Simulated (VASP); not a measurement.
# OsRu (P-6m2) in VASP: notebook

OsRu is run at these levels: PBEsol; tasks: single point.

Everything below comes from runs of VASP 6.6.1. Logs are shortened: lines on timing, memory, paths and dates and some standing lists are left out, and cuts for length are marked.

### 1 The cell of the first run

It takes space group P-6m2 (No. 187, hexagonal). The conventional cell has a = 2.798 Å, b = 2.798 Å, c = 4.412 Å, α = 90.00°, β = 90.00°, γ = 120.00°. Ru (site symmetry -6m2) has 6 Os at 2.73 Å and 6 Ru at 2.80 Å within 3.6 Å. Within 3.6 Å of Os (site symmetry -6m2) lie 6 Ru at 2.73 Å and 6 Os at 2.80 Å.

### 2 Single point, PBEsol

The input, INCAR:

```
ALGO = Normal
EDIFF = 1E-7
ENCUT = 520
GGA = PS
ISIF = 2
ISMEAR = 1
LASPH = T
LCHARG = F
LREAL = F
LWAVE = F
NBANDS = 18
NELM = 60
PREC = Accurate
SIGMA = 0.1
```

The input, KPOINTS:

```
k-points
0
Gamma
  12 12 7
```

The input, POSCAR:

```
OsRu
1.0
    2.7978733758      0.0000000000      0.0000000000
   -1.3989366879      2.4230294151      0.0000000000
    0.0000000000      0.0000000000      4.4120663194
Ru Os
1 1
Direct
    0.3333333333      0.6666666667      0.0000000000
    0.6666666667      0.3333333333      0.5000000000
```

Potentials or basis: VASP PAW PBE potentials, release 64 (Ru_pv, Os).

Command:

```console
$ cat potpaw_PBE.64/Ru_pv/POTCAR potpaw_PBE.64/Os/POTCAR > POTCAR
$ mpirun -np 1 vasp_std > vasp.out
```

OUTCAR:

```text
EDIFF = 1E-7
   ENCUT = 520
   GGA = PS
   ISIF = 2
   ISMEAR = 1
   LASPH = T
   LREAL = F
   NELM = 60
   PREC = Accurate

 ion  position               nearest neighbor table
   1  0.333  0.667  0.000-   2 2.73   2 2.73   2 2.73   2 2.73   2 2.73   2 2.73
   2  0.667  0.333  0.500-   1 2.73   1 2.73   1 2.73   1 2.73   1 2.73   1 2.73

  LATTYP: Found a hexagonal cell.
 ALAT       =     2.7978733758
 C/A-ratio  =     1.5769356675

  Lattice vectors:

 A1 = (   2.7978733758,   0.0000000000,   0.0000000000)
 A2 = (  -1.3989366879,   2.4230294151,   0.0000000000)
 A3 = (   0.0000000000,   0.0000000000,   4.4120663194)

Analysis of symmetry for initial positions (statically):
=====================================================================
 Subroutine PRICEL returns:
 Original cell was already a primitive cell.

 Routine SETGRP: Setting up the symmetry group for a
 hexagonal supercell.

 Subroutine GETGRP returns: Found 12 space group operations
 (whereof 12 operations were pure point group operations)
 out of a pool of 24 trial point group operations.

The static configuration has the point symmetry D_3h.

Analysis of symmetry for dynamics (positions and initial velocities):
=====================================================================
 Subroutine PRICEL returns:
 Original cell was already a primitive cell.

 Routine SETGRP: Setting up the symmetry group for a
 hexagonal supercell.

 Subroutine GETGRP returns: Found 12 space group operations
 (whereof 12 operations were pure point group operations)
 out of a pool of 24 trial point group operations.

The dynamic configuration has the point symmetry D_3h.

 Subroutine INISYM returns: Found 12 space group operations
 (whereof 12 operations are pure point group operations),
 and found     1 'primitive' translations

----------------------------------------------------------------------------------------

                                     Primitive cell

  volume of cell :      29.9109

  direct lattice vectors                    reciprocal lattice vectors
     2.797873376  0.000000000  0.000000000     0.357414316  0.206353252  0.000000000
    -1.398936688  2.423029415  0.000000000     0.000000000  0.412706504  0.000000000
     0.000000000  0.000000000  4.412066319     0.000000000  0.000000000  0.226651171

  length of vectors
     2.797873376  2.797873372  4.412066319     0.412706504  0.412706504  0.226651171

  position of ions in fractional coordinates (direct lattice)
     0.333333333  0.666666667  0.000000000
     0.666666667  0.333333333  0.500000000

  ion indices of the primitive-cell ions
   primitive index   ion index
                 1           1
                 2           2

----------------------------------------------------------------------------------------

 KPOINTS: k-points

Automatic generation of k-mesh.
 Grid dimensions read from file:
 generate k-points for:   12   12    7

 Generating k-lattice:

  Cartesian coordinates                     Fractional coordinates (reciprocal lattice)
     0.029784526  0.017196104  0.000000000     0.083333333 -0.000000000  0.000000000
     0.000000000  0.034392209  0.000000000     0.000000000  0.083333333  0.000000000
     0.000000000  0.000000000  0.032378739     0.000000000  0.000000000  0.142857143

  Length of vectors
     0.034392209  0.034392209  0.032378739

  Shift w.r.t. Gamma in fractional coordinates (k-lattice)
     0.000000000  0.000000000  0.000000000

 Subroutine IBZKPT returns following result:
 ===========================================

 Found     76 irreducible k-points:

 Following reciprocal coordinates:
            Coordinates               Weight
  0.000000  0.000000  0.000000      1.000000
  0.083333 -0.000000  0.000000      6.000000
  0.166667  0.000000  0.000000      6.000000
  0.250000 -0.000000  0.000000      6.000000
  0.333333 -0.000000  0.000000      6.000000
  0.416667 -0.000000  0.000000      6.000000
[... 16 lines left out ...]
  0.250000 -0.000000  0.142857     12.000000
  0.333333 -0.000000  0.142857     12.000000
 [... further k-points ...]
   k-points           NKPTS =     76   k-points in BZ     NKDIM =     76   number of bands    NBANDS=     18
   number of dos      NEDOS =    301   number of ions     NIONS =      2
   total plane-waves  NPLWV =  20736
   dimension x,y,z NGX =    24 NGY =   24 NGZ =   36
   dimension x,y,z NGXF=    48 NGYF=   48 NGZF=   72
   ions per type =               1   1
   NGX,Y,Z   is equivalent  to a cutoff of  14.26, 14.26, 13.56 a.u.
   NGXF,Y,Z  is equivalent  to a cutoff of  28.52, 28.52, 27.13 a.u.
 SYSTEM =  unknown system
   PREC   = accura    normal or accurate (medium, high low for compatibility)
   ISTART =      0    job   : 0-new  1-cont  2-samecut
   ICHARG =      2    charge: 1-file 2-atom 10-const
   ISPIN  =      1    spin polarized calculation?
   LNONCOLLINEAR =      F non collinear calculations
   LSORBIT =      F    spin-orbit coupling
   LASPH  =      T    aspherical Exc in radial PAW
   ENCUT  =  520.0 eV  38.22 Ry    6.18 a.u.   5.20  5.20  8.20*2*pi/ulx,y,z
   NELM   =     60;   NELMIN=  2; NELMDL= -5     # of ELM steps
   EDIFF  = 0.1E-06   stopping-criterion for ELM
   LREAL  =      F    real-space projection
   EDIFFG = 0.1E-05   stopping-criterion for IOM
   NSW    =      0    number of steps for IOM
   IBRION =     -1    ionic relax: 0-MD 1-quasi-New 2-CG
   NFREE  =      0    steps in history (QN), initial steepest desc. (CG)
   ISIF   =      2    stress and relaxation
   ISYM   =      2    0-nonsym 1-usesym 2-fastsym
   POTIM  = 0.5000    time-step for ionic-motion
   TEBEG  =    0.0;   TEEND  =   0.0 temperature during run
   PSTRESS=    0.0 pullay stress
   NELECT =      22.0000    total number of electrons
   NUPDOWN=      -1.0000    fix difference up-down
   EMIN   =  10.00;   EMAX   =-10.00  energy-range for DOS
   EFERMI =   0.00;   METHOD = LEGACY
   ISMEAR =     1;   SIGMA  =   0.10  broadening in eV -4-tet -1-fermi 0-gaus
   EFERMI_NEDOS =   21; number of points for ismear=-14 and -15
   IALGO  =     38    algorithm
   IMIX   =      4    mixing-type and parameters
     AMIX     =   0.40;   BMIX     =  1.00
     AMIX_MAG =   1.60;   BMIX_MAG =  1.00
  volume/ion in A,a.u.               =      14.96       100.92
  Fermi-wavevector in a.u.,A,eV,Ry     =   1.477768  2.792576 29.712362  2.183797
  Thomas-Fermi vector in A             =   2.592131
   LORBIT       =      0    0 simple, 1 ext, 2 COOP (PROOUT), +10 PAW based schemes
   GGA     = PS    functional components
   LHFCALC =     F    Hartree Fock is set to
   AEXX    =    0.0000 exact exchange contribution
   IVDW    =     0    specifies the selected vdW correction
   LEPSILON=     F    determine dielectric tensor
   LRPA    =     F    only Hartree local field effects (RPA)
 non-spin polarized calculation
 Methfessel and Paxton  Order N= 1 SIGMA  =   0.10
  energy-cutoff  :      520.00
  volume of cell :       29.91
 maximum number of plane-waves:       820
 NGX is ok and might be reduce to    24
   NGX = 11   NGY = 11   NGZ = 17

 number of electron      21.9999998 magnetization

 Free energy of the ion-electron system (eV)
  ---------------------------------------------------
  ext. energy  EPLUGINS =         0.00000000
  ---------------------------------------------------
  free energy    TOTEN  =       -22.16260380 eV

  energy without entropy =      -22.16083435  energy(sigma->0) =      -22.16201399

 E-fermi :   9.6967     XC(G=0): -13.7363

 val. band max:        9.6759246942   @ k =   0.3333   0.2500   0.2857
 cond. band min:       9.7251238657   @ k =   0.3333   0.0833   0.2857
 fundamental gap:      0.0491991714
 Fermi energy:         9.6966654642

 k-point     1 :       0.0000    0.0000    0.0000
  band No.  band energies     occupation
      1     -33.3345      2.00000
      2     -32.9765      2.00000
      3     -32.9765      2.00000
      4       0.5001      2.00000
      5       3.4810      2.00000
      6       7.1419      2.00000
[... 10 lines left out ...]
     17      19.9707      0.00000
     18      24.1086      0.00000

 k-point     2 :       0.0833   -0.0000    0.0000
  band No.  band energies     occupation
      1     -33.3302      2.00000
      2     -33.0129      2.00000
      3     -32.9851      2.00000
      4       0.7550      2.00000
      5       3.6715      2.00000
      6       6.7446      2.00000
[... 10 lines left out ...]
     17      19.9704      0.00000
     18      24.5374      0.00000

 k-point     3 :       0.1667    0.0000    0.0000
  band No.  band energies     occupation
      1     -33.3184      2.00000
      2     -33.1116      2.00000
      3     -33.0084      2.00000
      4       1.4677      2.00000
      5       4.1331      2.00000
      6       6.2366      2.00000
[... 10 lines left out ...]
     17      19.9699      0.00000
     18      24.9525      0.00000

 k-point     4 :       0.2500   -0.0000    0.0000
  band No.  band energies     occupation
      1     -33.3023      2.00000
      2     -33.2447      2.00000
      3     -33.0402      2.00000
      4       2.4481      2.00000
      5       4.4246      2.00000
      6       5.9162      2.00000
[... 10 lines left out ...]
     17      19.9689      0.00000
     18      22.7796      0.00000

 k-point     5 :       0.3333   -0.0000    0.0000
  band No.  band energies     occupation
      1     -33.3758      2.00000
      2     -33.2861      2.00000
      3     -33.0719      2.00000
      4       3.2623      2.00000
      5       4.2873      2.00000
      6       5.0455      2.00000
[... 10 lines left out ...]
     17      19.8801      0.00000
     18      19.9901      0.00000

 k-point     6 :       0.4167   -0.0000    0.0000
  band No.  band energies     occupation
      1     -33.4705      2.00000
      2     -33.2742      2.00000
      3     -33.0949      2.00000
      4       3.4699      2.00000
      5       4.2221      2.00000
      6       4.5030      2.00000
[... 10 lines left out ...]
     17      19.9307      0.00000
     18      19.9682      0.00000

 k-point     7 :       0.5000   -0.0000    0.0000
  band No.  band energies     occupation
      1     -33.5050      2.00000
      2     -33.2699      2.00000
      3     -33.1033      2.00000
      4       3.4417      2.00000
      5       4.2260      2.00000
      6       4.3192      2.00000
[... 10 lines left out ...]
     17      19.9656      0.00000
     18      20.5939      0.00000

 k-point     8 :       0.0833    0.0833    0.0000
  band No.  band energies     occupation
      1     -33.3222      2.00000
      2     -33.0786      2.00000
      3     -33.0029      2.00000
      4       1.2418      2.00000
      5       4.0103      2.00000
      6       6.3294      2.00000
[... 10 lines left out ...]
     17      19.9701      0.00000
     18      25.1000      0.00000
[... 229 lines left out ...]
     17      19.9666      0.00000
     18      22.6790      0.00000

 k-point    20 :       0.0000    0.0000    0.1429
  band No.  band energies     occupation
      1     -33.3375      2.00000
      2     -32.9766      2.00000
      3     -32.9766      2.00000
      4       0.6980      2.00000
      5       3.5439      2.00000
      6       7.0179      2.00000
[... 10 lines left out ...]
     17      19.9777      0.00000
     18      23.7316      0.00000

 k-point    21 :       0.0833   -0.0000    0.1429
  band No.  band energies     occupation
      1     -33.3329      2.00000
      2     -33.0129      2.00000
      3     -32.9851      2.00000
      4       0.9490      2.00000
      5       3.7401      2.00000
      6       6.7220      2.00000
[... 10 lines left out ...]
     17      19.9774      0.00000
     18      24.1662      0.00000

 k-point    22 :       0.1667    0.0000    0.1429
  band No.  band energies     occupation
      1     -33.3205      2.00000
      2     -33.1114      2.00000
      3     -33.0085      2.00000
      4       1.6441      2.00000
      5       4.2190      2.00000
      6       6.2611      2.00000
[... 10 lines left out ...]
     17      19.9767      0.00000
     18      24.8335      0.00000

 k-point    23 :       0.2500   -0.0000    0.1429
  band No.  band energies     occupation
      1     -33.3036      2.00000
      2     -33.2442      2.00000
      3     -33.0404      2.00000
      4       2.5676      2.00000
      5       4.5245      2.00000
      6       5.7724      2.00000
[... 10 lines left out ...]
     17      19.9768      0.00000
     18      23.0412      0.00000

 k-point    24 :       0.3333   -0.0000    0.1429
  band No.  band energies     occupation
      1     -33.3752      2.00000
      2     -33.2864      2.00000
      3     -33.0720      2.00000
      4       3.2455      2.00000
      5       4.3420      2.00000
      6       5.2160      2.00000
[... 10 lines left out ...]
     17      19.9729      0.00000
     18      20.9487      0.00000

 [... further k-points ...]
[... 5 lines left out ...]
  --------------------------------------------------------------------------------------
  -------------------------------------------------------------------------------------
  Total       -5.5427811     -5.5427810     -5.4680438      0.0000000     -0.0000000      0.0000000
  in kB     -296.8995455   -296.8995443   -292.8962366      0.0000000     -0.0000000      0.0000000
  external PRESSURE =    -295.5651088 kB  Pullay stress =       0.0000000 kB

 VOLUME and BASIS-vectors are now :
 -----------------------------------------------------------------------------
  energy-cutoff  :      520.00
  volume of cell :       29.91
      direct lattice vectors                 reciprocal lattice vectors
     2.797873376  0.000000000  0.000000000     0.357414316  0.206353252  0.000000000
    -1.398936688  2.423029415  0.000000000     0.000000000  0.412706504  0.000000000
     0.000000000  0.000000000  4.412066319     0.000000000  0.000000000  0.226651171

 POSITION                                       TOTAL-FORCE (eV/Angst)
 -----------------------------------------------------------------------------------
     -0.00000      1.61535      0.00000        -0.000000     -0.000000      0.000000
      1.39894      0.80768      2.20603         0.000000      0.000000      0.000000
 -----------------------------------------------------------------------------------
    total drift:                                0.000000     -0.000000     -0.000000

  FREE ENERGIE OF THE ION-ELECTRON SYSTEM (eV)
  ---------------------------------------------------
  free  energy   TOTEN  =       -22.1626038044 eV

  energy  without entropy=      -22.1608343532  energy(sigma->0) =      -22.16201399
```

It took 46 s on 1 thread of AMD EPYC 7R43 (Zen 3), shared host; peak memory 0.14 GiB.

What came out:

```
Free energy            : -22.1626 eV
Pressure               : -29.6 GPa
Band gap on the k mesh : zero (band 11 reaches 10.87 eV, above the bottom of band 12 at 8.16 eV)
```

Stress tensor (GPa, compression positive):
```
-29.69   0.00   0.00
  0.00 -29.69   0.00
  0.00   0.00 -29.29
```

Caveat: the PAW data sets were made with another functional, which shifts forces and pressure a little; spin-orbit coupling is left out, which moves the levels of the heavy elements.

### 3 Single point, PBEsol

This run uses another cell than the first one, of 15.51 Å³/atom, 1.037 times its volume.

The input, INCAR:

```
SYSTEM = OsRu
PREC     = Accurate       ! precision mode
ENCUT    = 520            ! plane-wave cutoff, eV
EDIFF    = 1E-6           ! SCF threshold, eV
ISMEAR   = 1              ! smearing method
SIGMA    = 0.1            ! smearing width, eV
LREAL    = .False.        ! projectors in reciprocal space
LASPH    = .True.         ! aspherical terms in the spheres
NELM     = 100            ! most SCF steps
ALGO     = Normal         ! electronic algorithm
ISIF     = 2              ! what is computed and relaxed
LWAVE    = .False.        ! write WAVECAR
LCHARG   = .True.         ! write CHGCAR
GGA      = PS             ! functional
LELF     = .True.         ! ELF
LVHAR    = .True.       
NBANDS   = 18             ! bands
```

The input, KPOINTS:

```
Automatic mesh
0
Gamma
  12 12 7
  0 0 0
```

The input, POSCAR:

```
OsRu
1.0
    2.8319971458      0.0000000000      0.0000000000
   -1.4159985729      2.4525814668      0.0000000000
    0.0000000000      0.0000000000      4.4658773095
Ru Os
1 1
Direct
    0.3333333333      0.6666666667      0.0000000000
    0.6666666667      0.3333333333      0.5000000000
```

Potentials or basis: VASP PAW PBE potentials, release 64 (Ru_pv, Os).

Command:

```console
$ cat potpaw_PBE.64/Ru_pv/POTCAR potpaw_PBE.64/Os/POTCAR > POTCAR
$ mpirun -np 1 vasp_std > vasp.out
```

Wall time 47 s (1 thread of AMD EPYC 7R43 (Zen 3), shared host); peak memory 0.15 GiB.

It converged, with:

```yaml
Free_energy: -21.9307 eV
Pressure: -37.5 GPa
Band_gap_on_the_k_mesh: zero (band 11 reaches 10.24 eV, above the bottom of band 12 at 7.69 eV)
```

Stress tensor (GPa, compression positive):
```
-37.35   0.00   0.00
  0.00 -37.35   0.00
  0.00   0.00 -37.68
```

Levels at points of the mesh, in eV from the Fermi level:
| k point | band 9 | band 10 | band 11 | band 12 | band 13 | band 14 |
| --- | --- | --- | --- | --- | --- | --- |
| (0.00, 0.00, 0.00) | -1.77 | -1.77 | -1.31 | -1.31 | 0.58 | 1.18 |
| (0.50, 0.00, 0.00) | -2.01 | -1.47 | 1.10 | 1.85 | 2.04 | 3.39 |

Caveat: the PAW data sets were made with another functional, which shifts forces and pressure a little; spin-orbit coupling is left out, which moves the levels of the heavy elements.
